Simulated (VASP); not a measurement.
# GaIr (P4/mmm) in VASP: single point with r2SCAN

Aim: the single point of GaIr with r2SCAN.

All numbers are computed with VASP 6.6.1; they aren't measurements. Logs are shortened: lines on timing, memory, paths and dates and some standing lists are left out, and cuts for length are marked.

### 1 The cell of the first run

Symmetry: P4/mmm, No. 123, tetragonal system. Conventional cell: a = 3.244 Å, b = 3.244 Å, c = 3.124 Å, α = 90.00°, β = 90.00°, γ = 90.00°. Within 3.7 Å of Ga (site symmetry 4/mmm) lie 8 Ir at 2.78 Å and 6 Ga at 3.12 to 3.24 Å. Ir (site symmetry 4/mmm) has 8 Ga at 2.78 Å and 6 Ir at 3.12 to 3.24 Å within 3.7 Å.

### 2 Single point, r2SCAN (strain +0.080 along x and y, +0.040 along z)

POSCAR

```
GaIr
1.0
    3.2443200000      0.0000000000      0.0000000000
    0.0000000000      3.2443200000      0.0000000000
    0.0000000000      0.0000000000      3.1241600000
Ga Ir
1 1
Direct
    0.0000000000      0.0000000000      0.0000000000
    0.5000000000      0.5000000000      0.5000000000
```

INCAR.step1

```
  PREC = Accurate
  ENCUT = 520
  ISMEAR = 0
  SIGMA = 0.15
  LREAL = F
  LASPH = T
  NELM = 100
  NBANDS = 18
  GGA = PE
  ALGO = Normal
  EDIFF = 1E-4
  LWAVE = T
  LCHARG = F
```

INCAR.step2

```
  PREC = Accurate
  ENCUT = 520
  EDIFF = 1E-7
  ISMEAR = 0
  SIGMA = 0.15
  LREAL = F
  LASPH = T
  NELM = 100
  ALGO = Normal
  ISIF = 2
  LWAVE = F
  LCHARG = T
  METAGGA = R2SCAN
  LMIXTAU = T
  LELF = T
  LVHAR = T
  NBANDS = 18
  ISTART = 1
```

KPOINTS

```
Automatic mesh
0
Gamma
  16 16 16
```

Potentials or basis: VASP PAW PBE potentials, release 64 (Ga_d, Ir).

Run with:

```
$ cat potpaw_PBE.64/Ga_d/POTCAR potpaw_PBE.64/Ir/POTCAR > POTCAR
$ cp INCAR.step1 INCAR
$ mpirun -np 1 vasp_std > vasp.out
$ cp INCAR.step2 INCAR
$ mpirun -np 1 vasp_std > vasp.out
```

OUTCAR:

```text
PREC = Accurate
   ENCUT = 520
   EDIFF = 1E-7
   ISMEAR = 0
   LREAL = F
   LASPH = T
   NELM = 100
   ISIF = 2
   METAGGA = R2SCAN
   ISTART = 1

 ion  position               nearest neighbor table
   1  0.000  0.000  0.000-   2 2.78   2 2.78   2 2.78   2 2.78   2 2.78   2 2.78   2 2.78   2 2.78

   2  0.500  0.500  0.500-   1 2.78   1 2.78   1 2.78   1 2.78   1 2.78   1 2.78   1 2.78   1 2.78

  LATTYP: Found a simple tetragonal cell.
 ALAT       =     3.2443200000
 C/A-ratio  =     0.9629629630

  Lattice vectors:

 A1 = (   3.2443200000,   0.0000000000,   0.0000000000)
 A2 = (   0.0000000000,   3.2443200000,   0.0000000000)
 A3 = (   0.0000000000,   0.0000000000,   3.1241600000)

Analysis of symmetry for initial positions (statically):
=====================================================================
 Subroutine PRICEL returns:
 Original cell was already a primitive cell.

 Routine SETGRP: Setting up the symmetry group for a
 simple tetragonal supercell.

 Subroutine GETGRP returns: Found 16 space group operations
 (whereof 16 operations were pure point group operations)
 out of a pool of 16 trial point group operations.

The static configuration has the point symmetry D_4h.

Analysis of symmetry for dynamics (positions and initial velocities):
=====================================================================
 Subroutine PRICEL returns:
 Original cell was already a primitive cell.

 Routine SETGRP: Setting up the symmetry group for a
 simple tetragonal supercell.

 Subroutine GETGRP returns: Found 16 space group operations
 (whereof 16 operations were pure point group operations)
 out of a pool of 16 trial point group operations.

The dynamic configuration has the point symmetry D_4h.

 Subroutine INISYM returns: Found 16 space group operations
 (whereof 16 operations are pure point group operations),
 and found     1 'primitive' translations

----------------------------------------------------------------------------------------

                                     Primitive cell

  volume of cell :      32.8837

  direct lattice vectors                    reciprocal lattice vectors
     3.244320000  0.000000000  0.000000000     0.308231001  0.000000000  0.000000000
     0.000000000  3.244320000  0.000000000     0.000000000  0.308231001  0.000000000
     0.000000000  0.000000000  3.124160000     0.000000000  0.000000000  0.320086039

  length of vectors
     3.244320000  3.244320000  3.124160000     0.308231001  0.308231001  0.320086039

  position of ions in fractional coordinates (direct lattice)
     0.000000000  0.000000000  0.000000000
     0.500000000  0.500000000  0.500000000

  ion indices of the primitive-cell ions
   primitive index   ion index
                 1           1
                 2           2

----------------------------------------------------------------------------------------

 KPOINTS: Automatic mesh

Automatic generation of k-mesh.
 Grid dimensions read from file:
 generate k-points for:   16   16   16

 Generating k-lattice:

  Cartesian coordinates                     Fractional coordinates (reciprocal lattice)
     0.019264438  0.000000000  0.000000000     0.062500000  0.000000000  0.000000000
     0.000000000  0.019264438  0.000000000     0.000000000  0.062500000  0.000000000
     0.000000000  0.000000000  0.020005377     0.000000000  0.000000000  0.062500000

  Length of vectors
     0.019264438  0.019264438  0.020005377

  Shift w.r.t. Gamma in fractional coordinates (k-lattice)
     0.000000000  0.000000000  0.000000000

 Subroutine IBZKPT returns following result:
 ===========================================

 Found    405 irreducible k-points:

 Following reciprocal coordinates:
            Coordinates               Weight
  0.000000  0.000000  0.000000      1.000000
  0.062500  0.000000  0.000000      4.000000
  0.125000  0.000000  0.000000      4.000000
  0.187500  0.000000  0.000000      4.000000
  0.250000  0.000000  0.000000      4.000000
  0.312500  0.000000  0.000000      4.000000
[... 16 lines left out ...]
  0.437500  0.125000  0.000000      8.000000
  0.500000  0.125000  0.000000      4.000000
 [... further k-points ...]
   k-points           NKPTS =    405   k-points in BZ     NKDIM =    405   number of bands    NBANDS=     18
   number of dos      NEDOS =    301   number of ions     NIONS =      2
   total plane-waves  NPLWV =  13824
   dimension x,y,z NGX =    24 NGY =   24 NGZ =   24
   dimension x,y,z NGXF=    48 NGYF=   48 NGZF=   48
   ions per type =               1   1
   NGX,Y,Z   is equivalent  to a cutoff of  12.30, 12.30, 12.77 a.u.
   NGXF,Y,Z  is equivalent  to a cutoff of  24.60, 24.60, 25.54 a.u.
 SYSTEM =  unknown system
   PREC   = accura    normal or accurate (medium, high low for compatibility)
   ISTART =      1    job   : 0-new  1-cont  2-samecut
   ICHARG =      0    charge: 1-file 2-atom 10-const
   ISPIN  =      1    spin polarized calculation?
   LNONCOLLINEAR =      F non collinear calculations
   LSORBIT =      F    spin-orbit coupling
   LASPH  =      T    aspherical Exc in radial PAW
   ENCUT  =  520.0 eV  38.22 Ry    6.18 a.u.   6.03  6.03  5.81*2*pi/ulx,y,z
   NELM   =    100;   NELMIN=  2; NELMDL=  0     # of ELM steps
   EDIFF  = 0.1E-06   stopping-criterion for ELM
   LREAL  =      F    real-space projection
   EDIFFG = 0.1E-05   stopping-criterion for IOM
   NSW    =      0    number of steps for IOM
   IBRION =     -1    ionic relax: 0-MD 1-quasi-New 2-CG
   NFREE  =      0    steps in history (QN), initial steepest desc. (CG)
   ISIF   =      2    stress and relaxation
   ISYM   =      2    0-nonsym 1-usesym 2-fastsym
   POTIM  = 0.5000    time-step for ionic-motion
   TEBEG  =    0.0;   TEEND  =   0.0 temperature during run
   PSTRESS=    0.0 pullay stress
   NELECT =      22.0000    total number of electrons
   NUPDOWN=      -1.0000    fix difference up-down
   EMIN   =  10.00;   EMAX   =-10.00  energy-range for DOS
   EFERMI =   0.00;   METHOD = LEGACY
   ISMEAR =     0;   SIGMA  =   0.15  broadening in eV -4-tet -1-fermi 0-gaus
   EFERMI_NEDOS =   21; number of points for ismear=-14 and -15
   IALGO  =     38    algorithm
   IMIX   =      4    mixing-type and parameters
     AMIX     =   0.40;   BMIX     =  1.00
     AMIX_MAG =   1.60;   BMIX_MAG =  1.00
  volume/ion in A,a.u.               =      16.44       110.96
  Fermi-wavevector in a.u.,A,eV,Ry     =   1.431821  2.705750 27.893474  2.050112
  Thomas-Fermi vector in A             =   2.551516
   LORBIT       =      0    0 simple, 1 ext, 2 COOP (PROOUT), +10 PAW based schemes
   METAGGA = R2SCAN    functional components
   LHFCALC =     F    Hartree Fock is set to
   AEXX    =    0.0000 exact exchange contribution
   IVDW    =     0    specifies the selected vdW correction
   LEPSILON=     F    determine dielectric tensor
   LRPA    =     F    only Hartree local field effects (RPA)
 non-spin polarized calculation
 Gauss-broadening in eV      SIGMA  =   0.15
  energy-cutoff  :      520.00
  volume of cell :       32.88
 maximum number of plane-waves:       906
   NGX = 13   NGY = 13   NGZ = 11

 number of electron      22.0000008 magnetization

 Free energy of the ion-electron system (eV)
  ---------------------------------------------------
  ext. energy  EPLUGINS =         0.00000000
  ---------------------------------------------------
  free energy    TOTEN  =       -64.19810759 eV

  energy without entropy =      -64.18716807  energy(sigma->0) =      -64.19263783

 E-fermi :   7.2207     XC(G=0): -13.6817

 val. band max:        7.2083056164   @ k =   0.5000   0.1875   0.5000
 cond. band min:       7.2212180882   @ k =   0.5000   0.0000   0.4375
 fundamental gap:      0.0129124718
 Fermi energy:         7.2207204530

 k-point     1 :       0.0000    0.0000    0.0000
  band No.  band energies     occupation
      1      -8.4502      2.00000
      2      -8.4230      2.00000
      3      -8.2952      2.00000
      4      -8.2881      2.00000
      5      -8.2881      2.00000
      6      -4.2918      2.00000
[... 10 lines left out ...]
     17      19.3383      0.00000
     18      25.4650      0.00000

 k-point     2 :       0.0625    0.0000    0.0000
  band No.  band energies     occupation
      1      -8.4484      2.00000
      2      -8.4188      2.00000
      3      -8.2963      2.00000
      4      -8.2892      2.00000
      5      -8.2875      2.00000
      6      -4.2234      2.00000
[... 10 lines left out ...]
     17      19.4053      0.00000
     18      25.3869      0.00000

 k-point     3 :       0.1250    0.0000    0.0000
  band No.  band energies     occupation
      1      -8.4438      2.00000
      2      -8.4061      2.00000
      3      -8.2995      2.00000
      4      -8.2925      2.00000
      5      -8.2860      2.00000
      6      -4.0193      2.00000
[... 10 lines left out ...]
     17      20.0873      0.00000
     18      24.9233      0.00000

 k-point     4 :       0.1875    0.0000    0.0000
  band No.  band energies     occupation
      1      -8.4380      2.00000
      2      -8.3861      2.00000
      3      -8.3043      2.00000
      4      -8.2974      2.00000
      5      -8.2837      2.00000
      6      -3.6829      2.00000
[... 375 lines left out ...]
      4      -8.3061      2.00000
      5      -8.2843      2.00000
      6      -1.7329      2.00000
[... 10 lines left out ...]
     17      19.5415      0.00000
     18      21.0248      0.00000

 k-point    23 :       0.4375    0.1250    0.0000
  band No.  band energies     occupation
      1      -8.4096      2.00000
      2      -8.3405      2.00000
      3      -8.3200      2.00000
      4      -8.2927      2.00000
      5      -8.2838      2.00000
      6      -0.9948      2.00000
[... 10 lines left out ...]
     17      19.8116      0.00000
     18      19.9893      0.00000

 k-point    24 :       0.5000    0.1250    0.0000
  band No.  band energies     occupation
      1      -8.4086      2.00000
      2      -8.3420      2.00000
      3      -8.3212      2.00000
      4      -8.2880      2.00000
      5      -8.2836      2.00000
      6      -0.4114      2.00000
[... 10 lines left out ...]
     17      19.4788      0.00000
     18      19.9542      0.00000

 [... further k-points ...]

------------------------ aborting loop because EDIFF is reached ----------------------------------------

  FORCE on cell =-STRESS in cart. coord.  units (eV):
  Direction    XX          YY          ZZ          XY          YZ          ZX
  --------------------------------------------------------------------------------------
  -------------------------------------------------------------------------------------
  Total       -5.7314420     -5.7314420     -5.0401460      0.0000000      0.0000000      0.0000000
  in kB     -279.2504279   -279.2504279   -245.5687283      0.0000000      0.0000000      0.0000000
  external PRESSURE =    -268.0231947 kB  Pullay stress =       0.0000000 kB

 VOLUME and BASIS-vectors are now :
 -----------------------------------------------------------------------------
  energy-cutoff  :      520.00
  volume of cell :       32.88
      direct lattice vectors                 reciprocal lattice vectors
     3.244320000  0.000000000  0.000000000     0.308231001  0.000000000  0.000000000
     0.000000000  3.244320000  0.000000000     0.000000000  0.308231001  0.000000000
     0.000000000  0.000000000  3.124160000     0.000000000  0.000000000  0.320086039

 POSITION                                       TOTAL-FORCE (eV/Angst)
 -----------------------------------------------------------------------------------
      0.00000      0.00000      0.00000         0.000000      0.000000      0.000000
      1.62216      1.62216      1.56208         0.000000      0.000000      0.000000
 -----------------------------------------------------------------------------------
    total drift:                                0.000000      0.000000     -0.000000

  FREE ENERGIE OF THE ION-ELECTRON SYSTEM (eV)
  ---------------------------------------------------
  free  energy   TOTEN  =       -64.1981075912 eV

  energy  without entropy=      -64.1871680731  energy(sigma->0) =      -64.19263783
```

Wall time 9.5 min (1 thread of Intel Xeon 8259CL, shared host); peak memory 0.36 GiB.

What came out:

```
Free energy            : -64.1981 eV
Pressure               : -26.8 GPa
Band gap on the k mesh : zero (bands 11 and 12 overlap by 0.99 eV)
```

Stress tensor (GPa, compression positive):
```
-27.93   0.00   0.00
  0.00 -27.93   0.00
  0.00   0.00 -24.56
```

Caveat: the cell differs from its parent crystal (strain +0.080 along x and y, +0.040 along z); the cell stands under tension; the PAW data sets were made with another functional, which shifts forces and pressure a little; spin-orbit coupling is left out, which moves the levels of the heavy elements.
